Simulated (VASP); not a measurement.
# NiSb (Breithauptite): convergence with the k-mesh and PAW data sets, part 2 of 3

Aim: find what the k-mesh and PAW data sets change for NiSb (Breithauptite), and what they cost. The atoms are off their equilibrium sites, so that forces can be compared too. The series runs use PBEsol. The atoms of the start are displaced at random from the sites of a P6_3/mmc cell.

VASP 6.6.1, plane waves and PAW; the level of theory is named at each step.

So far. Step 4 (K-mesh: 4 4 3): Against the run before the energy moves by -67.47 meV an atom and the pressure by -2.18 GPa, after 15 cycles in 45 s.

The database entry behind the starting cell differs from later determinations by our own check (c about 0.3 % short), so it need not match the best structure at ambient conditions.

## (5) K-mesh: 5 5 3

Level of this step: PBEsol, spin-polarised from a ferromagnetic start; plane waves and PAW (Ni, Sb) (VASP).

The input, INCAR:

```
SYSTEM = NiSb
PREC = Accurate
ENCUT = 400
EDIFF = 1E-06
NELM = 100
ISMEAR = -1
SIGMA = 0.05
LREAL = .FALSE.
ALGO = Normal
GGA = PS
NBANDS = 25
ISPIN = 2
MAGMOM = 1 1 0 0
LASPH = .TRUE.
LMAXMIX = 4
LORBIT = 11
LWAVE = .FALSE.
LCHARG = .FALSE.
KPAR = 4
ISIF = 2
```

The input, POSCAR:

```
NiSb
1.0
    3.9280000000      0.0000000000      0.0000000000
   -1.9640000000      3.4017477861      0.0000000000
    0.0000000000      0.0000000000      5.1200000000
Ni Sb
2 2
Direct
   -0.0013490000      0.0019290000      0.0036850000
    0.0061950000      0.0002470000      0.4949290000
    0.3350050000      0.6812850000      0.2526020000
    0.6639020000      0.3299220000      0.7451870000
```

The input, KPOINTS:

```
Automatic mesh
0
Gamma
5 5 3
0 0 0
```

Potentials, in the order of the species: Ni and Sb (PBE family, release 64).

Command:

```sh
> mpirun -np 4 vasp_std
```

Log:

```text
[... set-up lines as in an earlier step ...]
 entering main loop
       N       E                     dE             d eps       ncg     rms          rms(c)
DAV:   1     0.153320054443E+03    0.15332E+03   -0.10174E+04  3800   0.101E+03
DAV:   2    -0.160447149754E+02   -0.16936E+03   -0.15947E+03  3969   0.241E+02
DAV:   3    -0.240959729659E+02   -0.80513E+01   -0.78565E+01  4676   0.646E+01
DAV:   4    -0.242593852883E+02   -0.16341E+00   -0.16319E+00  4349   0.895E+00
[...]
DAV:  13    -0.226650496161E+02    0.21166E-03   -0.20815E-04  4822   0.219E-01    0.640E-02
DAV:  14    -0.226650579821E+02   -0.83660E-05   -0.44342E-05  5428   0.102E-01    0.136E-02
DAV:  15    -0.226650582668E+02   -0.28465E-06   -0.42258E-06  3595   0.168E-02
   1 F= -.22665058E+02 E0= -.22659053E+02  d E =-.120105E-01  mag=     0.0005
```

Run time: 70 s. Hardware: 4 MPI ranks of AMD EPYC 7R43, shared host; peak memory 0.8 GiB.

Parts of OUTCAR (step 5):

```text
  Total       -0.1930560     -0.8384194     -1.1835425     -0.1254266      0.0406958     -0.0280949
  in kB       -4.5211649    -19.6348838    -27.7172973     -2.9373578      0.9530517     -0.6579515
  external PRESSURE =     -17.2911153 kB  Pullay stress =       0.0000000 kB

 POSITION                                       TOTAL-FORCE (eV/Angst)
 -----------------------------------------------------------------------------------
      3.91891      0.00656      0.01887        -0.068501      0.088455     -0.319038
      0.02385      0.00084      2.53404        -0.240367      0.124369      0.320222
     -0.02214      2.31756      1.29332         0.250354     -0.376251     -0.213619
      1.95984      1.12231      3.81536         0.058513      0.163427      0.212435
 -----------------------------------------------------------------------------------
    total drift:                                0.000013     -0.000048     -0.000058

  FREE ENERGIE OF THE ION-ELECTRON SYSTEM (eV)
  ---------------------------------------------------
  free  energy   TOTEN  =       -22.6650582668 eV

  energy  without entropy=      -22.6530478035  energy(sigma->0) =      -22.65905304

 magnetization (x)
# of ion       s       p       d       tot
------------------------------------------
    1        0.000   0.000   0.000   0.000
    2        0.000   0.000   0.000   0.000
    3        0.000  -0.000  -0.000  -0.000
    4        0.000  -0.000  -0.000  -0.000
--------------------------------------------------
tot          0.000  -0.000   0.000   0.000

[... 1 part as in an earlier step ...]

[... 2 further parts left out ...]
[key lines of the parts left out:]
E-fermi :   9.8817
```

Against the run before the energy moves by +2.23 meV an atom and the pressure by +0.17 GPa, after 15 cycles in 70 s.

## (6) K-mesh: 6 6 4

INCAR is that of step 5.

POSCAR is that of step 5.

The input, KPOINTS:

```
Automatic mesh
0
Gamma
6 6 4
0 0 0
```

Command:

```sh
> mpirun -np 4 vasp_std
```

Log:

```text
[... set-up lines as in an earlier step ...]
 entering main loop
       N       E                     dE             d eps       ncg     rms          rms(c)
DAV:   1     0.151573556360E+03    0.15157E+03   -0.10145E+04  7624   0.101E+03
DAV:   2    -0.159542199828E+02   -0.16753E+03   -0.15774E+03  7882   0.240E+02
DAV:   3    -0.240807484774E+02   -0.81265E+01   -0.79247E+01  9350   0.648E+01
DAV:   4    -0.242463838321E+02   -0.16564E+00   -0.16539E+00  8676   0.900E+00
[...]
DAV:  13    -0.226341513917E+02    0.24238E-03   -0.27613E-04  9166   0.261E-01    0.483E-02
DAV:  14    -0.226341586817E+02   -0.72900E-05   -0.43950E-05 11553   0.906E-02    0.214E-02
DAV:  15    -0.226341587904E+02   -0.10873E-06   -0.27853E-06  7363   0.172E-02
   1 F= -.22634159E+02 E0= -.22623312E+02  d E =-.216930E-01  mag=     0.0002
```

Run time: 1.9 min. Hardware: 4 MPI ranks; peak memory 0.99 GiB.

From OUTCAR (step 6):

```text
  Total       -0.3271429     -1.0983825     -0.6000643     -0.1440748      0.0488201     -0.0276389
  in kB       -7.6613354    -25.7229416    -14.0528641     -3.3740769      1.1433140     -0.6472732
  external PRESSURE =     -15.8123804 kB  Pullay stress =       0.0000000 kB

 POSITION                                       TOTAL-FORCE (eV/Angst)
 -----------------------------------------------------------------------------------
      3.91891      0.00656      0.01887        -0.071869      0.088477     -0.329970
      0.02385      0.00084      2.53404        -0.234023      0.122724      0.328931
     -0.02214      2.31756      1.29332         0.246936     -0.369682     -0.184082
      1.95984      1.12231      3.81536         0.058956      0.158481      0.185121
 -----------------------------------------------------------------------------------
    total drift:                               -0.000006     -0.000038     -0.000053

  FREE ENERGIE OF THE ION-ELECTRON SYSTEM (eV)
  ---------------------------------------------------
  free  energy   TOTEN  =       -22.6341587904 eV

  energy  without entropy=      -22.6124657465  energy(sigma->0) =      -22.62331227

 magnetization (x)
# of ion       s       p       d       tot
------------------------------------------
    1        0.000   0.000   0.000   0.000
    2        0.000   0.000   0.000   0.000
    3        0.000   0.000  -0.000   0.000
    4        0.000   0.000  -0.000   0.000
--------------------------------------------------
tot          0.000   0.000   0.000   0.000

[... 1 part as in an earlier step ...]

[... 2 further parts left out ...]
[key lines of the parts left out:]
E-fermi :   9.9512
```

Against the run before the energy moves by +8.94 meV an atom and the pressure by +0.15 GPa, after 15 cycles in 1.9 min.

## (7) K-mesh: 8 8 5

INCAR is that of step 6.

POSCAR is that of step 6.

The input, KPOINTS:

```
Automatic mesh
0
Gamma
8 8 5
0 0 0
```

Command:

```sh
> mpirun -np 4 vasp_std
```

Log:

```text
[... set-up lines as in an earlier step ...]
 entering main loop
       N       E                     dE             d eps       ncg     rms          rms(c)
DAV:   1     0.151806800220E+03    0.15181E+03   -0.10116E+04 16232   0.101E+03
DAV:   2    -0.160552663505E+02   -0.16786E+03   -0.15795E+03 16975   0.241E+02
DAV:   3    -0.240836626768E+02   -0.80284E+01   -0.78400E+01 19937   0.646E+01
DAV:   4    -0.242463171173E+02   -0.16265E+00   -0.16244E+00 18409   0.894E+00
[...]
DAV:  15    -0.226561034965E+02    0.12270E-05   -0.20583E-06 11929   0.226E-02    0.951E-03
DAV:  16    -0.226561023176E+02    0.11789E-05   -0.93512E-07 10017   0.127E-02    0.226E-03
DAV:  17    -0.226561021469E+02    0.17073E-06   -0.50565E-07  8530   0.558E-03
   1 F= -.22656102E+02 E0= -.22646386E+02  d E =-.194332E-01  mag=     0.0000
```

The job ended after 3 min (4 MPI ranks; peak memory 1.5 GiB; 12 min of CPU time).

From OUTCAR (step 7):

```text
  Total       -0.3437837     -1.1405885     -1.0025256     -0.1454452      0.0482677     -0.0299287
  in kB       -8.0510466    -26.7113619    -23.4780761     -3.4061714      1.1303776     -0.7008975
  external PRESSURE =     -19.4134949 kB  Pullay stress =       0.0000000 kB

 POSITION                                       TOTAL-FORCE (eV/Angst)
 -----------------------------------------------------------------------------------
      3.91891      0.00656      0.01887        -0.077914      0.090192     -0.325334
      0.02385      0.00084      2.53404        -0.232785      0.123020      0.325503
     -0.02214      2.31756      1.29332         0.246218     -0.340531     -0.190402
      1.95984      1.12231      3.81536         0.064480      0.127320      0.190233
 -----------------------------------------------------------------------------------
    total drift:                                0.000055     -0.000084     -0.000042

  FREE ENERGIE OF THE ION-ELECTRON SYSTEM (eV)
  ---------------------------------------------------
  free  energy   TOTEN  =       -22.6561021469 eV

  energy  without entropy=      -22.6366689681  energy(sigma->0) =      -22.64638556

 magnetization (x)
# of ion       s       p       d       tot
------------------------------------------
    1       -0.000  -0.000  -0.000  -0.000
    2        0.000  -0.000   0.000   0.000
    3        0.000  -0.000   0.000  -0.000
    4        0.000  -0.000   0.000  -0.000
--------------------------------------------------
tot          0.000  -0.000   0.000  -0.000

[... 1 part as in an earlier step ...]

[... 2 further parts left out ...]
[key lines of the parts left out:]
E-fermi :   9.8637
```

Against the run before the energy moves by -5.77 meV an atom and the pressure by -0.36 GPa, after 17 cycles in 3 min.

## (8) K-mesh: 10 10 7

INCAR is that of step 7.

POSCAR is that of step 7.

The input, KPOINTS:

```
Automatic mesh
0
Gamma
10 10 7
0 0 0
```

Command:

```sh
> mpirun -np 4 vasp_std
```

Log:

```text
[... set-up lines as in an earlier step ...]
 entering main loop
       N       E                     dE             d eps       ncg     rms          rms(c)
DAV:   1     0.150990758819E+03    0.15099E+03   -0.10117E+04 35280   0.100E+03
DAV:   2    -0.160641867376E+02   -0.16705E+03   -0.15731E+03 36653   0.240E+02
DAV:   3    -0.240816249684E+02   -0.80174E+01   -0.78262E+01 43651   0.645E+01
DAV:   4    -0.242445307920E+02   -0.16291E+00   -0.16267E+00 39988   0.892E+00
[...]
DAV:  13    -0.226557279255E+02    0.22457E-03   -0.30369E-04 42336   0.273E-01    0.432E-02
DAV:  14    -0.226557344080E+02   -0.64825E-05   -0.40671E-05 53370   0.829E-02    0.207E-02
DAV:  15    -0.226557337337E+02    0.67430E-06   -0.24917E-06 31671   0.199E-02
   1 F= -.22655734E+02 E0= -.22646364E+02  d E =-.187392E-01  mag=     0.0002
```

The job ended after 5.7 min (4 MPI ranks; peak memory 2.5 GiB; 23 min of CPU time).

OUTCAR, selected parts (step 8):

```text
  Total       -0.2666576     -1.0216248     -0.8514196     -0.1432256      0.0498654     -0.0311630
  in kB       -6.2448344    -23.9253597    -19.9393348     -3.3541906      1.1677942     -0.7298051
  external PRESSURE =     -16.7031763 kB  Pullay stress =       0.0000000 kB

 POSITION                                       TOTAL-FORCE (eV/Angst)
 -----------------------------------------------------------------------------------
      3.91891      0.00656      0.01887        -0.076016      0.089691     -0.319047
      0.02385      0.00084      2.53404        -0.234093      0.123849      0.318394
     -0.02214      2.31756      1.29332         0.245338     -0.349903     -0.184528
      1.95984      1.12231      3.81536         0.064771      0.136362      0.185181
 -----------------------------------------------------------------------------------
    total drift:                                0.000008     -0.000046     -0.000053

  FREE ENERGIE OF THE ION-ELECTRON SYSTEM (eV)
  ---------------------------------------------------
  free  energy   TOTEN  =       -22.6557337337 eV

  energy  without entropy=      -22.6369945096  energy(sigma->0) =      -22.64636412

[... 2 parts as in an earlier step ...]

[... 2 further parts left out ...]
[key lines of the parts left out:]
E-fermi :   9.8707
```

Against the run before the energy moves by +0.01 meV an atom and the pressure by +0.27 GPa, after 15 cycles in 5.7 min.

## (9) K-mesh: 12 12 8

INCAR is that of step 8.

POSCAR is that of step 8.

The input, KPOINTS:

```
Automatic mesh
0
Gamma
12 12 8
0 0 0
```

Command:

```sh
> mpirun -np 4 vasp_std
```

Log:

```text
[... set-up lines as in an earlier step ...]
 entering main loop
       N       E                     dE             d eps       ncg     rms          rms(c)
DAV:   1     0.151754070118E+03    0.15175E+03   -0.10135E+04 58216   0.101E+03
DAV:   2    -0.159912360030E+02   -0.16775E+03   -0.15791E+03 60372   0.240E+02
DAV:   3    -0.240813839287E+02   -0.80901E+01   -0.78897E+01 72103   0.648E+01
DAV:   4    -0.242459711065E+02   -0.16459E+00   -0.16434E+00 65965   0.897E+00
[...]
DAV:  13    -0.226583646380E+02    0.21733E-03   -0.26702E-04 70064   0.255E-01    0.609E-02
DAV:  14    -0.226583749797E+02   -0.10342E-04   -0.45719E-05 81054   0.972E-02    0.145E-02
DAV:  15    -0.226583749357E+02    0.43996E-07   -0.30565E-06 57241   0.159E-02
   1 F= -.22658375E+02 E0= -.22650827E+02  d E =-.150956E-01  mag=     0.0005
```

It took 7.6 min on 4 MPI ranks; peak memory 3.7 GiB; 30 min of CPU time.

Parts of OUTCAR (step 9):

```text
  Total       -0.2981745     -1.0562518     -0.9665457     -0.1441807      0.0494928     -0.0300087
  in kB       -6.9829278    -24.7362862    -22.6354652     -3.3765577      1.1590693     -0.7027712
  external PRESSURE =     -18.1182264 kB  Pullay stress =       0.0000000 kB

 POSITION                                       TOTAL-FORCE (eV/Angst)
 -----------------------------------------------------------------------------------
      3.91891      0.00656      0.01887        -0.077835      0.090388     -0.324576
      0.02385      0.00084      2.53404        -0.232977      0.123585      0.324449
     -0.02214      2.31756      1.29332         0.246757     -0.356921     -0.188358
      1.95984      1.12231      3.81536         0.064056      0.142948      0.188485
 -----------------------------------------------------------------------------------
    total drift:                                0.000014     -0.000052     -0.000035

  FREE ENERGIE OF THE ION-ELECTRON SYSTEM (eV)
  ---------------------------------------------------
  free  energy   TOTEN  =       -22.6583749357 eV

  energy  without entropy=      -22.6432793509  energy(sigma->0) =      -22.65082714

[... 2 parts as in an earlier step ...]

[... 2 further parts left out ...]
[key lines of the parts left out:]
E-fermi :   9.9067
```

Against the run before the energy moves by -1.12 meV an atom and the pressure by -0.14 GPa, after 15 cycles in 7.6 min.

## (10) The k-mesh series as a table

This step: convergence of PBEsol results with the mesh; plane waves and PAW (VASP 6.6.1).

Derived from the runs above.

Differences are taken from the run with 12 12 8. Results of the series, by row:

| setting | status | energy less the reference (meV/atom) | pressure (GPa) | largest force difference (meV/Å) | moment (μB) | SCF cycles | wall time (s) |
| --- | --- | --- | --- | --- | --- | --- | --- |
| 2 2 2 | converged | 138.7 | 0.5351 | 381.7 | 0.1526 | 16 | 17.6 |
| 3 3 2 | converged | 63.18 | 0.2803 | 80.78 | 1.00e-4 | 17 | 25 |
| 4 4 3 | converged | -4.282 | -1.901 | 38.83 | 4.00e-4 | 15 | 45 |
| 5 5 3 | converged | -2.056 | -1.729 | 25.26 | 5.00e-4 | 15 | 70 |
| 6 6 4 | converged | 6.879 | -1.581 | 15.53 | 2.00e-4 | 15 | 115 |
| 8 8 5 | converged | 1.11 | -1.941 | 16.39 | 0 | 17 | 180.1 |
| 10 10 7 | converged | 1.116 | -1.67 | 7.018 | 2.00e-4 | 15 | 343.1 |
| 12 12 8 | converged | 0 | -1.812 | 0 | 5.00e-4 | 15 | 454.1 |

## (11) PAW data sets: minimal 64: Ni Sb

This step: PBEsol, spin-polarised from a ferromagnetic start; plane waves and PAW (Ni, Sb) (VASP 6.6.1).

Data sets differ in which electrons are valence and how hard the partial waves are.

INCAR is that of step 9.

POSCAR is that of step 9.

The input, KPOINTS:

```
Automatic mesh
0
Gamma
6 6 4
0 0 0
```

Command:

```sh
> mpirun -np 4 vasp_std
```

Log:

```text
[... set-up lines as in an earlier step ...]
 entering main loop
       N       E                     dE             d eps       ncg     rms          rms(c)
[... 15 cycles as in an earlier step ...]
   1 F= -.22634159E+02 E0= -.22623312E+02  d E =-.216930E-01  mag=     0.0002
```

Elapsed: 96 s, on 4 MPI ranks; peak memory 0.98 GiB; 6.3 min of CPU time.

OUTCAR, selected parts (step 11):

```text
   NELECT =      30.0000    total number of electrons

 E-fermi :   9.9512

 spin component 1
 k-point     1 :       0.0000    0.0000    0.0000
  band No.  band energies     occupation
    ...
      9       7.7620      1.00000
     10       7.7631      1.00000
     11       8.5368      1.00000
     12       8.5694      1.00000
     13       9.8674      0.84223
     14      10.3420      0.00040
     15      10.6420      0.00000
     16      12.3013      0.00000
     17      12.4549      0.00000
     18      12.9977      0.00000
    ...

 k-point     2 :       0.1667    0.0000    0.0000
  band No.  band energies     occupation
    ...
     11       8.5235      1.00000
     12       8.5642      1.00000
     13       8.7584      1.00000
     14       9.5713      0.99950
     15       9.7557      0.98035
     16      11.3306      0.00000
     17      13.1721      0.00000
     18      13.3139      0.00000
     19      14.5326      0.00000
     20      15.6574      0.00000
    ...

[... 12 parts as in an earlier step ...]

[... 15 further parts left out ...]
```

The k-mesh is coarse for a metal.

Numbers from this step:

* irreducible k-points: 76
* free energy (TOTEN): -22.63 eV
* energy at zero smearing: -22.62 eV
* Fermi energy: 9.951 eV
* pressure: -1.581 GPa

The series starts at -5.6558 eV an atom and -1.58 GPa, after 15 cycles in 96 s.

## (12) PAW data sets: recommended 54: Ni Sb

INCAR is that of step 11.

POSCAR is that of step 11.

KPOINTS is that of step 11.

Potentials, in the order of the species: Ni and Sb (PBE family, release 54).

Command:

```sh
> mpirun -np 4 vasp_std
```

Log:

```text
[... set-up lines as in an earlier step ...]
 entering main loop
       N       E                     dE             d eps       ncg     rms          rms(c)
[... 15 cycles as in an earlier step ...]
   1 F= -.22634159E+02 E0= -.22623312E+02  d E =-.216930E-01  mag=     0.0002
```

The job ended after 94 s (4 MPI ranks; peak memory 0.98 GiB).

From OUTCAR (step 12):

```text
[... 7 parts as in an earlier step ...]

[... 1 further part left out ...]
[key lines of the parts left out:]
E-fermi :   9.9512
```

With 30 valence electrons the pressure is -1.58 GPa, +0.00 GPa from the first of the series, after 15 cycles in 94 s.

## (13) PAW data sets: materialsproject 64: Ni pv Sb

This step: PBEsol, spin-polarised from a ferromagnetic start; plane waves and PAW (Ni_pv, Sb) (VASP 6.6.1).

Changes to INCAR since step 12:

```diff
@@ -2,3 +2,3 @@
 PREC = Accurate
-ENCUT = 400
+ENCUT = 480
 EDIFF = 1E-06
@@ -10,3 +10,3 @@
 GGA = PS
-NBANDS = 25
+NBANDS = 31
 ISPIN = 2
```

POSCAR is that of step 12.

KPOINTS is that of step 12.

Potentials, in the order of the species: Ni_pv and Sb (PBE family, release 64).

Command:

```sh
> mpirun -np 4 vasp_std
```

Log:

```text
[... set-up lines as in an earlier step ...]
 entering main loop
       N       E                     dE             d eps       ncg     rms          rms(c)
DAV:   1     0.375339208422E+03    0.37534E+03   -0.24111E+04 11552   0.136E+03
DAV:   2    -0.777216310570E+01   -0.38311E+03   -0.36999E+03 10096   0.416E+02
DAV:   3    -0.239441480205E+02   -0.16172E+02   -0.15804E+02 11132   0.995E+01
DAV:   4    -0.242926131167E+02   -0.34847E+00   -0.34805E+00 10343   0.155E+01
[...]
DAV:  13    -0.226622214075E+02    0.23057E-03   -0.44552E-04 11611   0.260E-01    0.494E-02
DAV:  14    -0.226622295695E+02   -0.81620E-05   -0.31881E-05 11194   0.643E-02    0.126E-02
DAV:  15    -0.226622299823E+02   -0.41285E-06   -0.17376E-06  7814   0.149E-02
   1 F= -.22662230E+02 E0= -.22651346E+02  d E =-.217673E-01  mag=    -0.0003
```

Elapsed: 1.9 min, on 4 MPI ranks; peak memory 1.2 GiB; 7.3 min of CPU time.

(Continued in part 3 of 3.)

[Lines on the potential files, build, host, timing and source positions are cut from VASP's logs without a mark.]

[Logs are printed without paths, hosts, clocks, repeated set-up lines and the standing remarks that a program may print on its own settings, such as how far it seeks lower states.]

[Hosts, paths, dates, database ids (printed as entryN), source tags and the programs' standing remarks are cut or masked in the printed files.]

[A measured line is paired with the nearest computed mode of its activity, which favours agreement.]

[In band tables of VASP the shares of atoms and orbitals are scaled to a sum of 1 inside the atoms' spheres.]
